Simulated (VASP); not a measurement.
# RbTeO3 (P1) in VASP: notebook, part 2 of 2

VASP 6.6.1. Earlier steps stand in the parts before.

## 3. Single point, PBEsol

The input, INCAR:

```
SYSTEM = RbTeO3
ALGO = Normal
EDIFF = 1E-7
ENCUT = 520
GGA = PS
ISIF = 2
ISMEAR = -1
LASPH = .TRUE.
LCHARG = .FALSE.
LREAL = .FALSE.
LWAVE = .FALSE.
NBANDS = 24
NELM = 100
PREC = Accurate
SIGMA = 0.1
```

The input, KPOINTS:

```
k-points
0
G
  5 5 5
  0 0 0
```

The input, POSCAR:

```
RbTeO3
1.0
    4.1723400000      0.0000000000      0.0000000000
    0.0000000000      4.1723400000      0.0000000000
    0.0000000000      0.0000000000      4.1723400000
Rb Te O
1 1 3
Direct
   -0.0051683127      0.0103355142      0.0041227147
    0.4852053216      0.4752564969      0.5145138968
    0.5175550614      0.4763820092      0.0265079295
    0.4929014608      0.0276846393      0.5105490242
   -0.0047471812      0.5203598304      0.5027465457
```

Potentials or basis: VASP PAW PBE potentials, release 64 (Rb_sv, Te, O).

On the command line:

```sh
$ cat potpaw_PBE.64/Rb_sv/POTCAR potpaw_PBE.64/Te/POTCAR potpaw_PBE.64/O/POTCAR > POTCAR
$ mpirun -np 1 vasp_std > vasp.out
```

OUTCAR:

```text
SYSTEM = RbTeO3
   EDIFF = 1E-7
   ENCUT = 520
   GGA = PS
   ISIF = 2
   ISMEAR = -1
   LASPH = .TRUE.
   LREAL = .FALSE.
   NELM = 100
   PREC = Accurate

 ion  position               nearest neighbor table
   1  0.995  0.010  0.004-   3 2.78   5 2.92   3 2.92   5 2.92   4 2.93   4 2.94   4 2.96   4 2.98
                             5 2.98   5 2.98   3 2.99   3 3.12   2 3.48   2 3.53   2 3.53   2 3.58
   2  0.485  0.475  0.515-   4 1.87   3 2.04   5 2.05   5 2.14   3 2.14   4 2.31   1 3.48   1 3.53
                             1 3.53   1 3.58   1 3.65   1 3.70   1 3.70   1 3.75
[... 854 lines left out ...]
  -------------------------------------------------------------------------------------
  Total       -1.6991918      2.6629053     -1.3817618      0.0152032     -0.2036360      0.0483705
  in kB      -37.4812369     58.7390917    -30.4792790      0.3353556     -4.4918595      1.0669695
  external PRESSURE =      -3.0738081 kB  Pullay stress =       0.0000000 kB

 VOLUME and BASIS-vectors are now :
 -----------------------------------------------------------------------------
  energy-cutoff  :      520.00
  volume of cell :       72.63
      direct lattice vectors                 reciprocal lattice vectors
     4.172340000  0.000000000  0.000000000     0.239673660  0.000000000  0.000000000
     0.000000000  4.172340000  0.000000000     0.000000000  0.239673660  0.000000000
     0.000000000  0.000000000  4.172340000     0.000000000  0.000000000  0.239673660

 POSITION                                       TOTAL-FORCE (eV/Angst)
 -----------------------------------------------------------------------------------
      4.15078      0.04312      0.01720         0.012909     -0.385031      0.127591
      2.02444      1.98293      2.14673         0.117387      0.960496     -0.274910
      2.15942      1.98763      0.11060        -0.364762      0.458523     -0.188800
      2.05655      0.11551      2.13018        -0.015895     -0.889875      0.119329
      4.15253      2.17112      2.09763         0.250361     -0.144113      0.216790
 -----------------------------------------------------------------------------------
    total drift:                               -0.000154      0.000259     -0.000058

  FREE ENERGIE OF THE ION-ELECTRON SYSTEM (eV)
  ---------------------------------------------------
  free  energy   TOTEN  =       -26.3193923218 eV

  energy  without entropy=      -26.2762904644  energy(sigma->0) =      -26.29784139
```

OSZICAR:

```text
N       E                     dE             d eps       ncg     rms          rms(c)
DAV:   1     0.179780831163E+03    0.17978E+03   -0.16719E+04  3024   0.128E+03
DAV:   2    -0.206474595002E+02   -0.20043E+03   -0.19282E+03  4160   0.264E+02
DAV:   3    -0.309511099211E+02   -0.10304E+02   -0.10230E+02  4032   0.603E+01
DAV:   4    -0.311656227237E+02   -0.21451E+00   -0.21441E+00  4288   0.788E+00
DAV:   5    -0.311674793231E+02   -0.18566E-02   -0.18565E-02  4040   0.651E-01    0.246E+01
DAV:   6    -0.264767836998E+02    0.46907E+01   -0.15125E+01  3416   0.258E+01    0.124E+01
DAV:   7    -0.263797619897E+02    0.97022E-01   -0.12690E+00  3632   0.675E+00    0.140E+01
DAV:   8    -0.263515382202E+02    0.28224E-01   -0.37494E-02  3848   0.127E+00    0.118E+01
DAV:   9    -0.263220709385E+02    0.29467E-01   -0.66434E-02  3752   0.184E+00    0.111E+00
DAV:  10    -0.263194432316E+02    0.26277E-02   -0.97556E-03  3672   0.679E-01    0.142E+00
DAV:  11    -0.263193848168E+02    0.58415E-04   -0.12325E-03  3792   0.229E-01    0.573E-01
DAV:  12    -0.263194054055E+02   -0.20589E-04   -0.15244E-04  3768   0.785E-02    0.991E-02
DAV:  13    -0.263193964163E+02    0.89892E-05   -0.10425E-05  3832   0.294E-02    0.589E-02
DAV:  14    -0.263193932741E+02    0.31422E-05   -0.56759E-06  3784   0.168E-02    0.306E-02
DAV:  15    -0.263193923878E+02    0.88625E-06   -0.20450E-06  3984   0.105E-02    0.896E-03
DAV:  16    -0.263193922335E+02    0.15428E-06   -0.67107E-07  3728   0.570E-03    0.105E-02
DAV:  17    -0.263193923218E+02   -0.88251E-07   -0.95758E-08  1984   0.204E-03
   1 F= -.26319392E+02 E0= -.26297841E+02  d E =-.431019E-01
```

It took 90 s on 1 thread of Intel Xeon Platinum 8488C (Sapphire Rapids), shared host; peak memory 0.24 GiB.

Results:

```
Free energy            : -26.3194 eV
Pressure               : -0.3 GPa
Largest force          : 1.006 eV/Å
Band gap on the k mesh : zero (an odd number of electrons rules out a gap without spin polarisation)
```

Forces on the atoms (eV/Å):
```
Rb   0.013 -0.385  0.128
Te   0.117  0.960 -0.275
O   -0.365  0.459 -0.189
O   -0.016 -0.890  0.119
O    0.250 -0.144  0.217
```

Levels at points of the mesh, in eV from the Fermi level:
```
           k point  band 13  band 14  band 15  band 16  band 17  band 18  band 19  band 20  band 21  band 22
(0.00, 0.00, 0.00)    -1.84    -1.66    -1.52    -1.50    -1.47     6.41     6.84     6.96     7.71     8.03
```

Caveat: the stress differs along the axes, from -4 to 6 GPa; the PAW data sets were made with another functional, which shifts forces and pressure a little; spin-orbit coupling is left out, which moves the levels of the heavy elements; an odd number of electrons without spin polarisation forces a metal; a magnetic or distorted state may lie lower.

## 4. Single point, PBEsol

The input, INCAR:

```
ALGO     = Normal         # electronic algorithm
EDIFF    = 1E-6           # SCF threshold, eV
ENCUT    = 520            # plane-wave cutoff, eV
GGA      = PS             # functional
ISIF     = 2              # what is computed and relaxed
ISMEAR   = -1             # smearing method
LASPH    = T              # aspherical terms in the spheres
LCHARG   = F              # write CHGCAR
LREAL    = F              # projectors in reciprocal space
LWAVE    = F              # write WAVECAR
NBANDS   = 24             # bands
NELM     = 80             # most SCF steps
PREC     = Accurate       # precision mode
SIGMA    = 0.1            # smearing width, eV
```

The input, KPOINTS:

```
k-points
0
Gamma
  5 5 5
```

The input, POSCAR:

```
RbTeO3
1.0
    4.1723400000      0.0000000000      0.0000000000
    0.0000000000      4.1723400000      0.0000000000
    0.0000000000      0.0000000000      4.1723400000
Rb Te O
1 1 3
Direct
   -0.0051217728      0.0087399831      0.0046547944
    0.4856138023      0.4788359231      0.5132922535
    0.5160438443      0.4783185853      0.0257663598
    0.4928338638      0.0243304436      0.5110620737
   -0.0036231461      0.5197938306      0.5036646473
```

Potentials or basis: VASP PAW PBE potentials, release 64 (Rb_sv, Te, O).

On the command line:

```sh
$ cat potpaw_PBE.64/Rb_sv/POTCAR potpaw_PBE.64/Te/POTCAR potpaw_PBE.64/O/POTCAR > POTCAR
$ mpirun -np 1 vasp_std > vasp.out
```

OUTCAR:

```text
EDIFF = 1E-6
   ENCUT = 520
   GGA = PS
   ISIF = 2
   ISMEAR = -1
   LASPH = T
   LREAL = F
   NELM = 80
   PREC = Accurate

 ion  position               nearest neighbor table
   1  0.995  0.009  0.005-   3 2.80   5 2.91   5 2.92   4 2.93   3 2.93   4 2.94   4 2.96   4 2.98
                             5 2.98   3 2.98   5 2.99   3 3.10   2 3.50   2 3.54   2 3.54   2 3.59
   2  0.486  0.479  0.513-   4 1.90   3 2.04   5 2.05   5 2.14   3 2.14   4 2.28   1 3.50   1 3.54
                             1 3.54   1 3.59   1 3.64   1 3.69   1 3.69   1 3.73
   3  0.516  0.478  0.026-   2 2.04   2 2.14   1 2.80   1 2.93   1 2.98   1 3.10
   4  0.493  0.024  0.511-   2 1.90   2 2.28   1 2.93   1 2.94   1 2.96   1 2.98
   5  0.996  0.520  0.504-   2 2.05   2 2.14   1 2.91   1 2.92   1 2.98   1 2.99

  LATTYP: Found a simple cubic cell.
 ALAT       =     4.1723400000

  Lattice vectors:

 A1 = (   4.1723400000,   0.0000000000,   0.0000000000)
 A2 = (   0.0000000000,   4.1723400000,   0.0000000000)
 A3 = (   0.0000000000,   0.0000000000,   4.1723400000)

Analysis of symmetry for initial positions (statically):
=====================================================================
 Subroutine PRICEL returns:
 Original cell was already a primitive cell.

 Routine SETGRP: Setting up the symmetry group for a
 simple cubic supercell.

 Subroutine GETGRP returns: Found  1 space group operations
 (whereof  1 operations were pure point group operations)
 out of a pool of 48 trial point group operations.

The static configuration has the point symmetry C_1 .

Analysis of symmetry for dynamics (positions and initial velocities):
=====================================================================
 Subroutine PRICEL returns:
 Original cell was already a primitive cell.

 Routine SETGRP: Setting up the symmetry group for a
[... 122 lines left out ...]
   PSTRESS=    0.0 pullay stress
   NELECT =      33.0000    total number of electrons
   NUPDOWN=      -1.0000    fix difference up-down
   EMIN   =  10.00;   EMAX   =-10.00  energy-range for DOS
   EFERMI =   0.00;   METHOD = LEGACY
   ISMEAR =    -1;   SIGMA  =   0.10  broadening in eV -4-tet -1-fermi 0-gaus
   EFERMI_NEDOS =   21; number of points for ismear=-14 and -15
   IALGO  =     38    algorithm
   IMIX   =      4    mixing-type and parameters
     AMIX     =   0.40;   BMIX     =  1.00
     AMIX_MAG =   1.60;   BMIX_MAG =  1.00
  volume/ion in A,a.u.               =      14.53        98.03
  Fermi-wavevector in a.u.,A,eV,Ry     =   1.258538  2.378293 21.550523  1.583919
  Thomas-Fermi vector in A             =   2.392143
   LORBIT       =      0    0 simple, 1 ext, 2 COOP (PROOUT), +10 PAW based schemes
   GGA     = PS    functional components
   LHFCALC =     F    Hartree Fock is set to
   AEXX    =    0.0000 exact exchange contribution
   IVDW    =     0    specifies the selected vdW correction
   LEPSILON=     F    determine dielectric tensor
   LRPA    =     F    only Hartree local field effects (RPA)
 non-spin polarized calculation
  energy-cutoff  :      520.00
  volume of cell :       72.63
 maximum number of plane-waves:      1961
   NGX = 15   NGY = 15   NGZ = 15

 number of electron      32.9999997 magnetization

 Free energy of the ion-electron system (eV)
  ---------------------------------------------------
  ext. energy  EPLUGINS =         0.00000000
  ---------------------------------------------------
  free energy    TOTEN  =       -26.35293199 eV

  energy without entropy =      -26.30809206  energy(sigma->0) =      -26.33051203

 E-fermi :   3.8849     XC(G=0): -10.6315

 val. band max:        3.8733702268   @ k =  -0.2000   0.2000   0.4000
 cond. band min:       3.9103486201   @ k =  -0.2000  -0.2000   0.4000
 fundamental gap:      0.0369783933
 Fermi energy:         3.8849286937

 k-point     1 :       0.0000    0.0000    0.0000
  band No.  band energies     occupation
      1     -20.4418      2.00000
      2     -15.6678      2.00000
      3     -13.0295      2.00000
      4     -12.8379      2.00000
      5      -4.9736      2.00000
      6      -4.9683      2.00000
[... 637 lines left out ...]
     23      13.3587      0.00000
     24      13.4701      0.00000

 [... further k-points ...]
[... 5 lines left out ...]
  --------------------------------------------------------------------------------------
  -------------------------------------------------------------------------------------
  Total       -1.7166323      1.4745120     -1.4506624      0.0257076     -0.1732796      0.0462771
  in kB      -37.8659445     32.5251891    -31.9991065      0.5670650     -3.8222491      1.0207933
  external PRESSURE =     -12.4466206 kB  Pullay stress =       0.0000000 kB

 VOLUME and BASIS-vectors are now :
 -----------------------------------------------------------------------------
  energy-cutoff  :      520.00
  volume of cell :       72.63
      direct lattice vectors                 reciprocal lattice vectors
     4.172340000  0.000000000  0.000000000     0.239673660  0.000000000  0.000000000
     0.000000000  4.172340000  0.000000000     0.000000000  0.239673660  0.000000000
     0.000000000  0.000000000  4.172340000     0.000000000  0.000000000  0.239673660

 POSITION                                       TOTAL-FORCE (eV/Angst)
 -----------------------------------------------------------------------------------
      4.15097      0.03647      0.01942         0.006860     -0.321551      0.113083
      2.02615      1.99787      2.14163         0.094295      0.551505     -0.262593
      2.15311      1.99571      0.10751        -0.328759      0.413229     -0.144704
      2.05627      0.10151      2.13232        -0.008886     -0.493621      0.102356
      4.15722      2.16876      2.10146         0.236490     -0.149562      0.191857
 -----------------------------------------------------------------------------------
    total drift:                                0.000103     -0.000131      0.000215

  FREE ENERGIE OF THE ION-ELECTRON SYSTEM (eV)
  ---------------------------------------------------
  free  energy   TOTEN  =       -26.3529319934 eV

  energy  without entropy=      -26.3080920582  energy(sigma->0) =      -26.33051203
```

OSZICAR:

```text
N       E                     dE             d eps       ncg     rms          rms(c)
DAV:   1     0.179550638529E+03    0.17955E+03   -0.16717E+04  3024   0.128E+03
DAV:   2    -0.207058862010E+02   -0.20026E+03   -0.19268E+03  4144   0.263E+02
DAV:   3    -0.309880575663E+02   -0.10282E+02   -0.10212E+02  4024   0.602E+01
DAV:   4    -0.312006441511E+02   -0.21259E+00   -0.21249E+00  4296   0.785E+00
DAV:   5    -0.312024069851E+02   -0.17628E-02   -0.17628E-02  4048   0.630E-01    0.242E+01
DAV:   6    -0.265169776862E+02    0.46854E+01   -0.15104E+01  3416   0.257E+01    0.123E+01
DAV:   7    -0.264144217610E+02    0.10256E+00   -0.12536E+00  3616   0.672E+00    0.142E+01
DAV:   8    -0.263887618896E+02    0.25660E-01   -0.33827E-02  3832   0.119E+00    0.123E+01
DAV:   9    -0.263564106384E+02    0.32351E-01   -0.74367E-02  3760   0.193E+00    0.938E-01
DAV:  10    -0.263529505904E+02    0.34600E-02   -0.11895E-02  3648   0.736E-01    0.139E+00
DAV:  11    -0.263529153008E+02    0.35290E-04   -0.13042E-03  3888   0.235E-01    0.639E-01
DAV:  12    -0.263529461761E+02   -0.30875E-04   -0.14853E-04  3712   0.769E-02    0.757E-02
DAV:  13    -0.263529359386E+02    0.10238E-04   -0.12712E-05  3912   0.311E-02    0.345E-02
DAV:  14    -0.263529328771E+02    0.30615E-05   -0.64374E-06  3744   0.181E-02    0.136E-02
DAV:  15    -0.263529319934E+02    0.88368E-06   -0.19475E-06  2912   0.105E-02
   1 F= -.26352932E+02 E0= -.26330512E+02  d E =-.448399E-01
```

stdout:

```text
POSCAR found type information on POSCAR RbTeO
 POSCAR found :  3 types and       5 ions
 scaLAPACK will be used
 -----------------------------------------------------------------------------
|                                                                             |
|                                                                             |
|     You enforced a specific xc type in the INCAR file but a different       |
|     I HOPE YOU KNOW WHAT YOU ARE DOING!                                     |
|                                                                             |
 -----------------------------------------------------------------------------

 LDA part: xc-table for (Slater+PW92), standard interpolation
 POSCAR, INCAR and KPOINTS ok, starting setup
 FFT: planning ... GRIDC
 FFT: planning ... GRID_SOFT
 FFT: planning ... GRID
 WAVECAR not read
 entering main loop
```

It took 71 s on 1 thread of Intel Xeon Platinum 8488C (Sapphire Rapids), shared host; peak memory 0.23 GiB.

What came out:

* Free energy: -26.3529 eV
* Pressure: -1.2 GPa
* Largest force: 0.618 eV/Å
* Band gap on the k mesh: zero (an odd number of electrons rules out a gap without spin polarisation)

Forces on the atoms (eV/Å):
```
Rb   0.007 -0.322  0.113
Te   0.094  0.552 -0.263
O   -0.329  0.413 -0.145
O   -0.009 -0.494  0.102
O    0.236 -0.150  0.192
```

Caveat: the stress differs along the axes, from -4 to 3 GPa; the PAW data sets were made with another functional, which shifts forces and pressure a little; spin-orbit coupling is left out, which moves the levels of the heavy elements; an odd number of electrons without spin polarisation forces a metal; a magnetic or distorted state may lie lower.

## 5. The runs side by side

```csv
cell,gap on the mesh (eV),pressure (GPa),largest force (eV/Å)
"as given, atomic positions A",none,6.5,5.38
"as given, atomic positions B",none,-0.3,1.01
"as given, atomic positions C",none,-1.2,0.62
```

Alike in all rows: task single point; level PBEsol; potentials or basis VASP PAW PBE potentials, release 64 (Rb_sv, Te, O); no spin polarisation; k mesh 5 × 5 × 5; cutoff (eV) 520; smearing fermi-dirac 0.1 eV.

Caveats: the PAW data sets were made with another functional, which shifts forces and pressure a little; spin-orbit coupling is left out, which moves the levels of the heavy elements; an odd number of electrons without spin polarisation forces a metal; a magnetic or distorted state may lie lower; the stress differs along the axes, from -4 to 26 GPa (at least some runs); the stress differs along the axes, from -4 to 6 GPa (at least some runs); the stress differs along the axes, from -4 to 3 GPa (at least some runs).

Total energies depend on the potentials used, so only differences within one code and one set of settings carry meaning.

The gap in the log of VASP goes by the Fermi energy; the results here count the filled bands.